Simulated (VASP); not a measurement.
# SbAs in VASP: notebook

SbAs is run at these levels: PBEsol; tasks: single point.

All numbers are computed with VASP 6.6.1; they aren't measurements. Logs are shortened: lines on timing, memory, paths and dates and some standing lists are left out, and cuts for length are marked.

### Step 1. The cell of the first run

The typed cell holds 2 atoms: a = 4.075 Å, b = 4.075 Å, c = 4.075 Å, α = 60.00°, β = 60.00°, γ = 60.00°.

### Step 2. Single point, PBEsol

The input, INCAR:

```
SYSTEM = SbAs
ALGO = Normal
EDIFF = 1E-6
ENCUT = 520
GGA = PS
ISIF = 2
ISMEAR = 0
LASPH = .TRUE.
LCHARG = .FALSE.
LREAL = .FALSE.
LWAVE = .FALSE.
NBANDS = 12
NELM = 100
PREC = Accurate
SIGMA = 0.1
```

The input, KPOINTS:

```
k-points
0
G
  12 12 12
  0 0 0
```

The input, POSCAR:

```
SbAs
1.0
    2.0376765483      1.1764531037      3.3272225788
   -2.0376765483      1.1764531037      3.3272225788
    0.0000000000     -2.3529062074      3.3272225787
Sb As
1 1
Direct
    0.5000000000      0.5000000000      0.5000000000
    0.0000000000      0.0000000000      0.0000000000
```

Potentials or basis: VASP PAW PBE potentials, release 64 (Sb, As).

The run is started by

```
cat potpaw_PBE.64/Sb/POTCAR potpaw_PBE.64/As/POTCAR > POTCAR
mpirun -np 1 vasp_std > vasp.out
```

OUTCAR:

```text
SYSTEM = SbAs
   EDIFF = 1E-6
   ENCUT = 520
   GGA = PS
   ISIF = 2
   ISMEAR = 0
   LASPH = .TRUE.
   LREAL = .FALSE.
   NELM = 100
   PREC = Accurate

 ion  position               nearest neighbor table
   1  0.500  0.500  0.500-   2 2.88   2 2.88   2 2.88   2 2.88   2 2.88   2 2.88
   2  0.000  0.000  0.000-   1 2.88   1 2.88   1 2.88   1 2.88   1 2.88   1 2.88

  LATTYP: Found a trigonal (rhomboedric) cell.
 ALAT       =     4.0751168952
 COS(alpha) =     0.4999420365

  Lattice vectors:

 A1 = (   2.0376765483,   1.1764531037,   3.3272225788)
 A2 = (  -2.0376765483,   1.1764531037,   3.3272225788)
 A3 = (   0.0000000000,  -2.3529062074,   3.3272225787)

Analysis of symmetry for initial positions (statically):
=====================================================================
 Subroutine PRICEL returns:
 Original cell was already a primitive cell.

 Routine SETGRP: Setting up the symmetry group for a
 trigonal (rhombohedral) supercell.

 Subroutine GETGRP returns: Found 12 space group operations
 (whereof 12 operations were pure point group operations)
 out of a pool of 12 trial point group operations.

The static configuration has the point symmetry D_3d.

Analysis of symmetry for dynamics (positions and initial velocities):
=====================================================================
 Subroutine PRICEL returns:
 Original cell was already a primitive cell.

 Routine SETGRP: Setting up the symmetry group for a
 trigonal (rhombohedral) supercell.

 Subroutine GETGRP returns: Found 12 space group operations
 (whereof 12 operations were pure point group operations)
 out of a pool of 12 trial point group operations.

The dynamic configuration has the point symmetry D_3d.

 Subroutine INISYM returns: Found 12 space group operations
 (whereof 12 operations are pure point group operations),
 and found     1 'primitive' translations

----------------------------------------------------------------------------------------

                                     Primitive cell

  volume of cell :      47.8567

  direct lattice vectors                    reciprocal lattice vectors
     2.037676548  1.176453104  3.327222579     0.245377511  0.141668772  0.100183659
    -2.037676548  1.176453104  3.327222579    -0.245377511  0.141668772  0.100183659
     0.000000000 -2.352906207  3.327222579     0.000000000 -0.283337544  0.100183659

  length of vectors
     4.075116895  4.075116895  4.075116895     0.300527752  0.300527752  0.300527752

  position of ions in fractional coordinates (direct lattice)
     0.500000000  0.500000000  0.500000000
     0.000000000  0.000000000  0.000000000

  ion indices of the primitive-cell ions
   primitive index   ion index
                 1           1
                 2           2

----------------------------------------------------------------------------------------

 KPOINTS: k-points

Automatic generation of k-mesh.
 Grid dimensions read from file:
 generate k-points for:   12   12   12

 Generating k-lattice:

  Cartesian coordinates                     Fractional coordinates (reciprocal lattice)
     0.020448126  0.011805731  0.008348638     0.083333333  0.000000000  0.000000000
    -0.020448126  0.011805731  0.008348638     0.000000000  0.083333333  0.000000000
     0.000000000 -0.023611462  0.008348638    -0.000000000 -0.000000000  0.083333333

  Length of vectors
     0.025043979  0.025043979  0.025043979

  Shift w.r.t. Gamma in fractional coordinates (k-lattice)
     0.000000000  0.000000000  0.000000000

 Subroutine IBZKPT returns following result:
 ===========================================

 Found    189 irreducible k-points:

 Following reciprocal coordinates:
            Coordinates               Weight
  0.000000  0.000000  0.000000      1.000000
  0.083333  0.000000  0.000000      6.000000
  0.166667  0.000000  0.000000      6.000000
  0.250000  0.000000  0.000000      6.000000
  0.333333  0.000000  0.000000      6.000000
  0.416667 -0.000000  0.000000      6.000000
[... 16 lines left out ...]
  0.500000  0.166667  0.000000     12.000000
 -0.416667  0.166667  0.000000     12.000000
 [... further k-points ...]
   k-points           NKPTS =    189   k-points in BZ     NKDIM =    189   number of bands    NBANDS=     12
   number of dos      NEDOS =    301   number of ions     NIONS =      2
   total plane-waves  NPLWV =  27000
   dimension x,y,z NGX =    30 NGY =   30 NGZ =   30
   dimension x,y,z NGXF=    60 NGYF=   60 NGZF=   60
   ions per type =               1   1
   NGX,Y,Z   is equivalent  to a cutoff of  12.24, 12.24, 12.24 a.u.
   NGXF,Y,Z  is equivalent  to a cutoff of  24.48, 24.48, 24.48 a.u.
 SYSTEM =  SbAs
   PREC   = accura    normal or accurate (medium, high low for compatibility)
   ISTART =      0    job   : 0-new  1-cont  2-samecut
   ICHARG =      2    charge: 1-file 2-atom 10-const
   ISPIN  =      1    spin polarized calculation?
   LNONCOLLINEAR =      F non collinear calculations
   LSORBIT =      F    spin-orbit coupling
   LASPH  =      T    aspherical Exc in radial PAW
   ENCUT  =  520.0 eV  38.22 Ry    6.18 a.u.   7.58  7.58  7.58*2*pi/ulx,y,z
   NELM   =    100;   NELMIN=  2; NELMDL= -5     # of ELM steps
   EDIFF  = 0.1E-05   stopping-criterion for ELM
   LREAL  =      F    real-space projection
[... 7 lines left out ...]
   TEBEG  =    0.0;   TEEND  =   0.0 temperature during run
   PSTRESS=    0.0 pullay stress
   NELECT =      10.0000    total number of electrons
   NUPDOWN=      -1.0000    fix difference up-down
   EMIN   =  10.00;   EMAX   =-10.00  energy-range for DOS
   EFERMI =   0.00;   METHOD = LEGACY
   ISMEAR =     0;   SIGMA  =   0.10  broadening in eV -4-tet -1-fermi 0-gaus
   EFERMI_NEDOS =   21; number of points for ismear=-14 and -15
   IALGO  =     38    algorithm
   IMIX   =      4    mixing-type and parameters
     AMIX     =   0.40;   BMIX     =  1.00
     AMIX_MAG =   1.60;   BMIX_MAG =  1.00
  volume/ion in A,a.u.               =      23.93       161.48
  Fermi-wavevector in a.u.,A,eV,Ry     =   0.971465  1.835803 12.840421  0.943744
  Thomas-Fermi vector in A             =   2.101684
   LORBIT       =      0    0 simple, 1 ext, 2 COOP (PROOUT), +10 PAW based schemes
   GGA     = PS    functional components
   LHFCALC =     F    Hartree Fock is set to
   AEXX    =    0.0000 exact exchange contribution
   IVDW    =     0    specifies the selected vdW correction
   LEPSILON=     F    determine dielectric tensor
   LRPA    =     F    only Hartree local field effects (RPA)
 non-spin polarized calculation
 Gauss-broadening in eV      SIGMA  =   0.10
  energy-cutoff  :      520.00
  volume of cell :       47.86
 maximum number of plane-waves:      1308
   NGX = 15   NGY = 15   NGZ = 15

 number of electron      10.0000000 magnetization

 number of electron       9.9999998 magnetization

 Free energy of the ion-electron system (eV)
  ---------------------------------------------------
  ext. energy  EPLUGINS =         0.00000000
  ---------------------------------------------------
  free energy    TOTEN  =        -9.61829322 eV

  energy without entropy =       -9.61326218  energy(sigma->0) =       -9.61577770

 E-fermi :   6.9951     XC(G=0): -10.2442

 val. band max:        6.9533543470   @ k =  -0.2500   0.0833   0.0000
 cond. band min:       7.0104272969   @ k =  -0.2500   0.5000   0.2500
 fundamental gap:      0.0570729499
 Fermi energy:         6.9950834883

 k-point     1 :       0.0000    0.0000    0.0000
  band No.  band energies     occupation
      1      -6.9079      2.00000
      2       2.2487      2.00000
      3       5.1415      2.00000
      4       5.1415      2.00000
      5       5.1426      2.00000
      6      10.7879      0.00000
      7      10.7884      0.00000
      8      10.7884      0.00000
      9      12.2310      0.00000
     10      12.2310      0.00000
     11      12.2323      0.00000
     12      14.6752      0.00000

 k-point     2 :       0.0833    0.0000    0.0000
  band No.  band energies     occupation
      1      -6.8225      2.00000
      2       1.7897      2.00000
      3       5.1536      2.00000
      4       5.1545      2.00000
      5       5.4274      2.00000
      6      10.3551      0.00000
      7      10.3553      0.00000
      8      10.4556      0.00000
      9      12.1547      0.00000
     10      12.4063      0.00000
     11      12.4075      0.00000
     12      15.2392      0.00000

 k-point     3 :       0.1667    0.0000    0.0000
  band No.  band energies     occupation
      1      -6.5676      2.00000
      2       0.7825      2.00000
      3       5.1994      2.00000
      4       5.2003      2.00000
      5       5.9208      2.00000
      6       9.4742      0.00000
      7       9.4744      0.00000
      8       9.7556      0.00000
      9      12.2261      0.00000
     10      12.9048      0.00000
     11      12.9060      0.00000
     12      16.5257      0.00000

 k-point     4 :       0.2500    0.0000    0.0000
  band No.  band energies     occupation
      1      -6.1478      2.00000
      2      -0.3914      2.00000
      3       5.3023      2.00000
      4       5.3031      2.00000
      5       6.2970      2.00000
      6       8.5480      0.00000
      7       8.5480      0.00000
      8       9.0187      0.00000
      9      12.7295      0.00000
     10      13.6956      0.00000
     11      13.6969      0.00000
     12      18.1234      0.00000

 k-point     5 :       0.3333    0.0000    0.0000
  band No.  band energies     occupation
      1      -5.5744      2.00000
      2      -1.5680      2.00000
      3       5.4850      2.00000
      4       5.4856      2.00000
      5       6.5363      2.00000
      6       7.7143      0.00000
      7       7.7145      0.00000
      8       8.3789      0.00000
      9      13.6745      0.00000
     10      14.7464      0.00000
     11      14.7478      0.00000
     12      19.3024      0.00000
[... 228 lines left out ...]
      1      -5.6960      2.00000
      2      -0.7700      2.00000
      3       4.1236      2.00000
      4       4.3225      2.00000
      5       5.0393      2.00000
      6       9.0736      0.00000
      7      10.2201      0.00000
      8      10.5003      0.00000
      9      11.1596      0.00000
     10      15.4828      0.00000
     11      15.7570      0.00000
     12      17.2741      0.00000

 k-point    22 :       0.4167    0.1667    0.0000
  band No.  band energies     occupation
      1      -5.1014      2.00000
      2      -1.7892      2.00000
      3       4.0406      2.00000
      4       4.2078      2.00000
      5       4.7854      2.00000
      6       9.3181      0.00000
      7       9.4633      0.00000
      8      10.2423      0.00000
      9      11.9378      0.00000
     10      16.5310      0.00000
     11      16.9803      0.00000
     12      18.0867      0.00000

 k-point    23 :       0.5000    0.1667    0.0000
  band No.  band energies     occupation
      1      -4.4496      2.00000
      2      -2.7050      2.00000
      3       3.5293      2.00000
      4       4.4576      2.00000
      5       5.0520      2.00000
      6       8.7496      0.00000
      7       9.1020      0.00000
      8      10.3835      0.00000
      9      13.1192      0.00000
     10      16.5151      0.00000
     11      17.3548      0.00000
     12      17.9661      0.00000

 k-point    24 :      -0.4167    0.1667    0.0000
  band No.  band energies     occupation
      1      -4.2646      2.00000
      2      -2.9523      2.00000
      3       3.1788      2.00000
      4       4.8725      2.00000
      5       5.4809      2.00000
      6       8.1083      0.00000
      7       8.7203      0.00000
      8      10.7493      0.00000
      9      14.4712      0.00000
     10      15.1698      0.00000
     11      15.8861      0.00000
     12      19.0476      0.00000

 [... further k-points ...]

------------------------ aborting loop because EDIFF is reached ----------------------------------------

  FORCE on cell =-STRESS in cart. coord.  units (eV):
  Direction    XX          YY          ZZ          XY          YZ          ZX
  --------------------------------------------------------------------------------------
  -------------------------------------------------------------------------------------
  Total        0.0414918      0.0414918      0.0422459      0.0000000      0.0000000      0.0000000
  in kB        1.3890871      1.3890871      1.4143330      0.0000000      0.0000000      0.0000000
  external PRESSURE =       1.3975024 kB  Pullay stress =       0.0000000 kB

 VOLUME and BASIS-vectors are now :
 -----------------------------------------------------------------------------
  energy-cutoff  :      520.00
  volume of cell :       47.86
      direct lattice vectors                 reciprocal lattice vectors
     2.037676548  1.176453104  3.327222579     0.245377511  0.141668772  0.100183659
    -2.037676548  1.176453104  3.327222579    -0.245377511  0.141668772  0.100183659
     0.000000000 -2.352906207  3.327222579     0.000000000 -0.283337544  0.100183659

 POSITION                                       TOTAL-FORCE (eV/Angst)
 -----------------------------------------------------------------------------------
      0.00000      0.00000      4.99083         0.000000      0.000000     -0.000000
      0.00000      0.00000      0.00000        -0.000000      0.000000      0.000000
 -----------------------------------------------------------------------------------
    total drift:                                0.000000      0.000000     -0.000000

  FREE ENERGIE OF THE ION-ELECTRON SYSTEM (eV)
  ---------------------------------------------------
  free  energy   TOTEN  =        -9.6182932207 eV

  energy  without entropy=       -9.6132621827  energy(sigma->0) =       -9.61577770
```

It took 34 s on 1 thread of Intel Xeon 6975P-C (Granite Rapids), shared host; peak memory 0.25 GiB.

Results:

```yaml
Free_energy: -9.6183 eV
Pressure: 0.1 GPa
Band_gap_on_the_k_mesh: zero (bands 5 and 6 overlap by 0.54 eV)
```

Levels at points of the mesh, in eV from the Fermi level:
```csv
k point,band 1,band 2,band 3,band 4,band 5,band 6,band 7,band 8,band 9,band 10
"(0.00, 0.00, 0.00)",-13.90,-4.75,-1.85,-1.85,-1.85,3.79,3.79,3.79,5.24,5.24
"(0.50, 0.00, 0.00)",-11.39,-10.26,-1.05,-1.05,-0.29,-0.29,-0.21,0.72,9.02,10.06
"(0.50, 0.50, 0.00)",-11.20,-7.82,-6.45,-4.05,-4.04,2.11,5.90,5.90,7.77,10.08
"(0.50, 0.50, 0.50)",-11.39,-10.26,-1.05,-1.05,-0.29,-0.29,-0.21,0.72,9.02,10.06
```

Caveat: the PAW data sets were made with another functional, which shifts forces and pressure a little; spin-orbit coupling is left out, which moves the levels of the heavy elements.

[end of part 1 of 2]

The gap in the log of VASP goes by the Fermi energy; the results here count the filled bands.